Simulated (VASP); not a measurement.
# HfRu (Pm-3m) in VASP: further runs

One crystal, HfRu, is run at these levels: PBEsol; tasks: single point.

Program: VASP 6.6.1. These are calculated values, not measurements. Logs are shortened: lines on timing, memory, paths and dates and some standing lists are left out, and cuts for length are marked.

### 1 The structure

Symmetry: Pm-3m, No. 221, cubic system. The conventional cell has a = 3.254 Å, b = 3.254 Å, c = 3.254 Å, α = 90.00°, β = 90.00°, γ = 90.00°. Around Hf (site symmetry m-3m) lie 8 Ru at 2.82 Å. Around Ru (site symmetry m-3m) lie 8 Hf at 2.82 Å.

### 2 Single point, PBEsol

Contents of INCAR:

```
PREC = Accurate
ENCUT = 520
EDIFF = 1E-7
ISMEAR = 0
SIGMA = 0.1
LREAL = F
LASPH = T
NELM = 80
ALGO = Normal
ISIF = 2
LWAVE = F
LCHARG = F
GGA = PS
NBANDS = 19
```

Contents of KPOINTS:

```
regular mesh
0
Gamma
  9 9 9
```

Contents of POSCAR:

```
HfRu
1.0
    3.2544112200      0.0000000000      0.0000000000
    0.0000000000      3.2544112200      0.0000000000
    0.0000000000      0.0000000000      3.2544112200
Hf Ru
1 1
Direct
    0.0000000000      0.0000000000      0.0000000000
    0.5000000000      0.5000000000      0.5000000000
```

Potentials or basis: VASP PAW PBE potentials, release 64 (Hf_pv, Ru_pv).

Command:

```sh
$ cat potpaw_PBE.64/Hf_pv/POTCAR potpaw_PBE.64/Ru_pv/POTCAR > POTCAR
$ mpirun -np 1 vasp_std > vasp.out
```

OUTCAR:

```text
PREC = Accurate
   ENCUT = 520
   EDIFF = 1E-7
   ISMEAR = 0
   LREAL = F
   LASPH = T
   NELM = 80
   ISIF = 2
   GGA = PS

 ion  position               nearest neighbor table
   1  0.000  0.000  0.000-   2 2.82   2 2.82   2 2.82   2 2.82   2 2.82   2 2.82   2 2.82   2 2.82

   2  0.500  0.500  0.500-   1 2.82   1 2.82   1 2.82   1 2.82   1 2.82   1 2.82   1 2.82   1 2.82

  LATTYP: Found a simple cubic cell.
 ALAT       =     3.2544112200

  Lattice vectors:

 A1 = (   3.2544112200,   0.0000000000,   0.0000000000)
 A2 = (   0.0000000000,   3.2544112200,   0.0000000000)
 A3 = (   0.0000000000,   0.0000000000,   3.2544112200)

Analysis of symmetry for initial positions (statically):
=====================================================================
 Subroutine PRICEL returns:
 Original cell was already a primitive cell.

 Routine SETGRP: Setting up the symmetry group for a
 simple cubic supercell.

 Subroutine GETGRP returns: Found 48 space group operations
 (whereof 48 operations were pure point group operations)
 out of a pool of 48 trial point group operations.

The static configuration has the point symmetry O_h .

Analysis of symmetry for dynamics (positions and initial velocities):
=====================================================================
 Subroutine PRICEL returns:
 Original cell was already a primitive cell.

 Routine SETGRP: Setting up the symmetry group for a
 simple cubic supercell.

 Subroutine GETGRP returns: Found 48 space group operations
 (whereof 48 operations were pure point group operations)
 out of a pool of 48 trial point group operations.

The dynamic configuration has the point symmetry O_h .

 Subroutine INISYM returns: Found 48 space group operations
 (whereof 48 operations are pure point group operations),
 and found     1 'primitive' translations

----------------------------------------------------------------------------------------

                                     Primitive cell

  volume of cell :      34.4681

  direct lattice vectors                    reciprocal lattice vectors
     3.254411220  0.000000000  0.000000000     0.307275243  0.000000000  0.000000000
     0.000000000  3.254411220  0.000000000     0.000000000  0.307275243  0.000000000
     0.000000000  0.000000000  3.254411220     0.000000000  0.000000000  0.307275243

  length of vectors
     3.254411220  3.254411220  3.254411220     0.307275243  0.307275243  0.307275243

  position of ions in fractional coordinates (direct lattice)
     0.000000000  0.000000000  0.000000000
     0.500000000  0.500000000  0.500000000

  ion indices of the primitive-cell ions
   primitive index   ion index
                 1           1
                 2           2

----------------------------------------------------------------------------------------

 KPOINTS: regular mesh

Automatic generation of k-mesh.
 Grid dimensions read from file:
 generate k-points for:    9    9    9

 Generating k-lattice:

  Cartesian coordinates                     Fractional coordinates (reciprocal lattice)
     0.034141694  0.000000000  0.000000000     0.111111111  0.000000000  0.000000000
     0.000000000  0.034141694  0.000000000     0.000000000  0.111111111  0.000000000
     0.000000000  0.000000000  0.034141694     0.000000000  0.000000000  0.111111111

  Length of vectors
     0.034141694  0.034141694  0.034141694

  Shift w.r.t. Gamma in fractional coordinates (k-lattice)
     0.000000000  0.000000000  0.000000000

 Subroutine IBZKPT returns following result:
 ===========================================

 Found     35 irreducible k-points:

 Following reciprocal coordinates:
            Coordinates               Weight
  0.000000  0.000000  0.000000      1.000000
  0.111111  0.000000  0.000000      6.000000
  0.222222  0.000000  0.000000      6.000000
  0.333333  0.000000  0.000000      6.000000
  0.444444  0.000000  0.000000      6.000000
  0.111111  0.111111  0.000000     12.000000
[... 16 lines left out ...]
  0.333333  0.333333  0.111111     24.000000
  0.444444  0.333333  0.111111     48.000000
 [... further k-points ...]
   k-points           NKPTS =     35   k-points in BZ     NKDIM =     35   number of bands    NBANDS=     19
   number of dos      NEDOS =    301   number of ions     NIONS =      2
   total plane-waves  NPLWV =  13824
   dimension x,y,z NGX =    24 NGY =   24 NGZ =   24
   dimension x,y,z NGXF=    48 NGYF=   48 NGZF=   48
   ions per type =               1   1
   NGX,Y,Z   is equivalent  to a cutoff of  12.26, 12.26, 12.26 a.u.
   NGXF,Y,Z  is equivalent  to a cutoff of  24.52, 24.52, 24.52 a.u.
 SYSTEM =  unknown system
   PREC   = accura    normal or accurate (medium, high low for compatibility)
   ISTART =      0    job   : 0-new  1-cont  2-samecut
   ICHARG =      2    charge: 1-file 2-atom 10-const
   ISPIN  =      1    spin polarized calculation?
   LNONCOLLINEAR =      F non collinear calculations
   LSORBIT =      F    spin-orbit coupling
   LASPH  =      T    aspherical Exc in radial PAW
   ENCUT  =  520.0 eV  38.22 Ry    6.18 a.u.   6.05  6.05  6.05*2*pi/ulx,y,z
   NELM   =     80;   NELMIN=  2; NELMDL= -5     # of ELM steps
   EDIFF  = 0.1E-06   stopping-criterion for ELM
   LREAL  =      F    real-space projection
   EDIFFG = 0.1E-05   stopping-criterion for IOM
   NSW    =      0    number of steps for IOM
   IBRION =     -1    ionic relax: 0-MD 1-quasi-New 2-CG
   NFREE  =      0    steps in history (QN), initial steepest desc. (CG)
   ISIF   =      2    stress and relaxation
   ISYM   =      2    0-nonsym 1-usesym 2-fastsym
   POTIM  = 0.5000    time-step for ionic-motion
   TEBEG  =    0.0;   TEEND  =   0.0 temperature during run
   PSTRESS=    0.0 pullay stress
   NELECT =      24.0000    total number of electrons
   NUPDOWN=      -1.0000    fix difference up-down
   EMIN   =  10.00;   EMAX   =-10.00  energy-range for DOS
   EFERMI =   0.00;   METHOD = LEGACY
   ISMEAR =     0;   SIGMA  =   0.10  broadening in eV -4-tet -1-fermi 0-gaus
   EFERMI_NEDOS =   21; number of points for ismear=-14 and -15
   IALGO  =     38    algorithm
   IMIX   =      4    mixing-type and parameters
     AMIX     =   0.40;   BMIX     =  1.00
     AMIX_MAG =   1.60;   BMIX_MAG =  1.00
  volume/ion in A,a.u.               =      17.23       116.30
  Fermi-wavevector in a.u.,A,eV,Ry     =   1.451018  2.742027 28.646433  2.105453
  Thomas-Fermi vector in A             =   2.568563
   LORBIT       =      0    0 simple, 1 ext, 2 COOP (PROOUT), +10 PAW based schemes
   GGA     = PS    functional components
   LHFCALC =     F    Hartree Fock is set to
   AEXX    =    0.0000 exact exchange contribution
   IVDW    =     0    specifies the selected vdW correction
   LEPSILON=     F    determine dielectric tensor
   LRPA    =     F    only Hartree local field effects (RPA)
 non-spin polarized calculation
 Gauss-broadening in eV      SIGMA  =   0.10
  energy-cutoff  :      520.00
  volume of cell :       34.47
 maximum number of plane-waves:       943
   NGX = 13   NGY = 13   NGZ = 13

 number of electron      24.0000012 magnetization

 Free energy of the ion-electron system (eV)
  ---------------------------------------------------
  ext. energy  EPLUGINS =         0.00000000
  ---------------------------------------------------
  free energy    TOTEN  =       -22.20747980 eV

  energy without entropy =      -22.20534895  energy(sigma->0) =      -22.20641437

 E-fermi :   8.1595     XC(G=0): -12.7458

 val. band max:        8.0325735203   @ k =   0.4444   0.1111   0.0000
 cond. band min:       8.2090927359   @ k =   0.4444   0.4444   0.1111
 fundamental gap:      0.1765192155
 Fermi energy:         8.1594724977

 k-point     1 :       0.0000    0.0000    0.0000
  band No.  band energies     occupation
      1     -34.3608      2.00000
      2     -34.3608      2.00000
      3     -34.3608      2.00000
      4     -22.3176      2.00000
      5     -22.3176      2.00000
      6     -22.3176      2.00000
[... 11 lines left out ...]
     18      16.4350      0.00000
     19      16.4350      0.00000

 k-point     2 :       0.1111    0.0000    0.0000
  band No.  band energies     occupation
      1     -34.3695      2.00000
      2     -34.3595      2.00000
      3     -34.3595      2.00000
      4     -22.3625      2.00000
      5     -22.3165      2.00000
      6     -22.3165      2.00000
[... 11 lines left out ...]
     18      15.6644      0.00000
     19      17.6653      0.00000

 k-point     3 :       0.2222    0.0000    0.0000
  band No.  band energies     occupation
      1     -34.3916      2.00000
      2     -34.3562      2.00000
      3     -34.3562      2.00000
      4     -22.4745      2.00000
      5     -22.3136      2.00000
      6     -22.3136      2.00000
[... 11 lines left out ...]
     18      14.3175      0.00000
     19      19.1988      0.00000

 k-point     4 :       0.3333    0.0000    0.0000
  band No.  band energies     occupation
      1     -34.4166      2.00000
      2     -34.3525      2.00000
      3     -34.3525      2.00000
      4     -22.5991      2.00000
      5     -22.3103      2.00000
      6     -22.3103      2.00000
[... 11 lines left out ...]
     18      13.7784      0.00000
     19      19.1595      0.00000

 k-point     5 :       0.4444    0.0000    0.0000
  band No.  band energies     occupation
      1     -34.4329      2.00000
      2     -34.3501      2.00000
      3     -34.3501      2.00000
      4     -22.6788      2.00000
      5     -22.3082      2.00000
      6     -22.3082      2.00000
[... 11 lines left out ...]
     18      14.0940      0.00000
     19      19.1591      0.00000
[... 334 lines left out ...]
      2     -34.3866      2.00000
      3     -34.3589      2.00000
      4     -22.5692      2.00000
      5     -22.4405      2.00000
      6     -22.3369      2.00000
[... 11 lines left out ...]
     18      15.7799      0.00000
     19      18.7754      0.00000

 k-point    22 :       0.4444    0.2222    0.1111
  band No.  band energies     occupation
      1     -34.4336      2.00000
      2     -34.3856      2.00000
      3     -34.3568      2.00000
      4     -22.6411      2.00000
      5     -22.4336      2.00000
      6     -22.3315      2.00000
[... 11 lines left out ...]
     18      14.7471      0.00000
     19      19.4417      0.00000

 k-point    23 :       0.3333    0.3333    0.1111
  band No.  band energies     occupation
      1     -34.4173      2.00000
      2     -34.4132      2.00000
      3     -34.3559      2.00000
      4     -22.5594      2.00000
      5     -22.5384      2.00000
      6     -22.3275      2.00000
[... 11 lines left out ...]
     18      15.8630      0.00000
     19      18.1815      0.00000

 k-point    24 :       0.4444    0.3333    0.1111
  band No.  band energies     occupation
      1     -34.4339      2.00000
      2     -34.4149      2.00000
      3     -34.3539      2.00000
      4     -22.6180      2.00000
      5     -22.5363      2.00000
      6     -22.3211      2.00000
[... 11 lines left out ...]
     18      15.0062      0.00000
     19      18.3395      0.00000

 [... further k-points ...]
[... 5 lines left out ...]
  --------------------------------------------------------------------------------------
  -------------------------------------------------------------------------------------
  Total       -2.0261735     -2.0261735     -2.0261735      0.0000000      0.0000000      0.0000000
  in kB      -94.1824388    -94.1824388    -94.1824388      0.0000000      0.0000000      0.0000000
  external PRESSURE =     -94.1824388 kB  Pullay stress =       0.0000000 kB

 VOLUME and BASIS-vectors are now :
 -----------------------------------------------------------------------------
  energy-cutoff  :      520.00
  volume of cell :       34.47
      direct lattice vectors                 reciprocal lattice vectors
     3.254411220  0.000000000  0.000000000     0.307275243  0.000000000  0.000000000
     0.000000000  3.254411220  0.000000000     0.000000000  0.307275243  0.000000000
     0.000000000  0.000000000  3.254411220     0.000000000  0.000000000  0.307275243

 POSITION                                       TOTAL-FORCE (eV/Angst)
 -----------------------------------------------------------------------------------
      0.00000      0.00000      0.00000         0.000000      0.000000      0.000000
      1.62721      1.62721      1.62721         0.000000      0.000000      0.000000
 -----------------------------------------------------------------------------------
    total drift:                                0.000000      0.000000     -0.000000

  FREE ENERGIE OF THE ION-ELECTRON SYSTEM (eV)
  ---------------------------------------------------
  free  energy   TOTEN  =       -22.2074798010 eV

  energy  without entropy=      -22.2053489478  energy(sigma->0) =      -22.20641437
```

Run time: 6.8 s. Hardware: 1 thread of Intel Xeon 6975P-C (Granite Rapids), shared host; peak memory 0.15 GiB.

What came out:

```yaml
Free_energy: -22.2075 eV
Pressure: -9.4 GPa
Band_gap_on_the_k_mesh: none (metal or under the smearing width)
```

Caveat: the PAW data sets were made with another functional, which shifts forces and pressure a little. Spin-orbit coupling is left out, which matters for the levels of Hf.

[end of part 1 of 2]
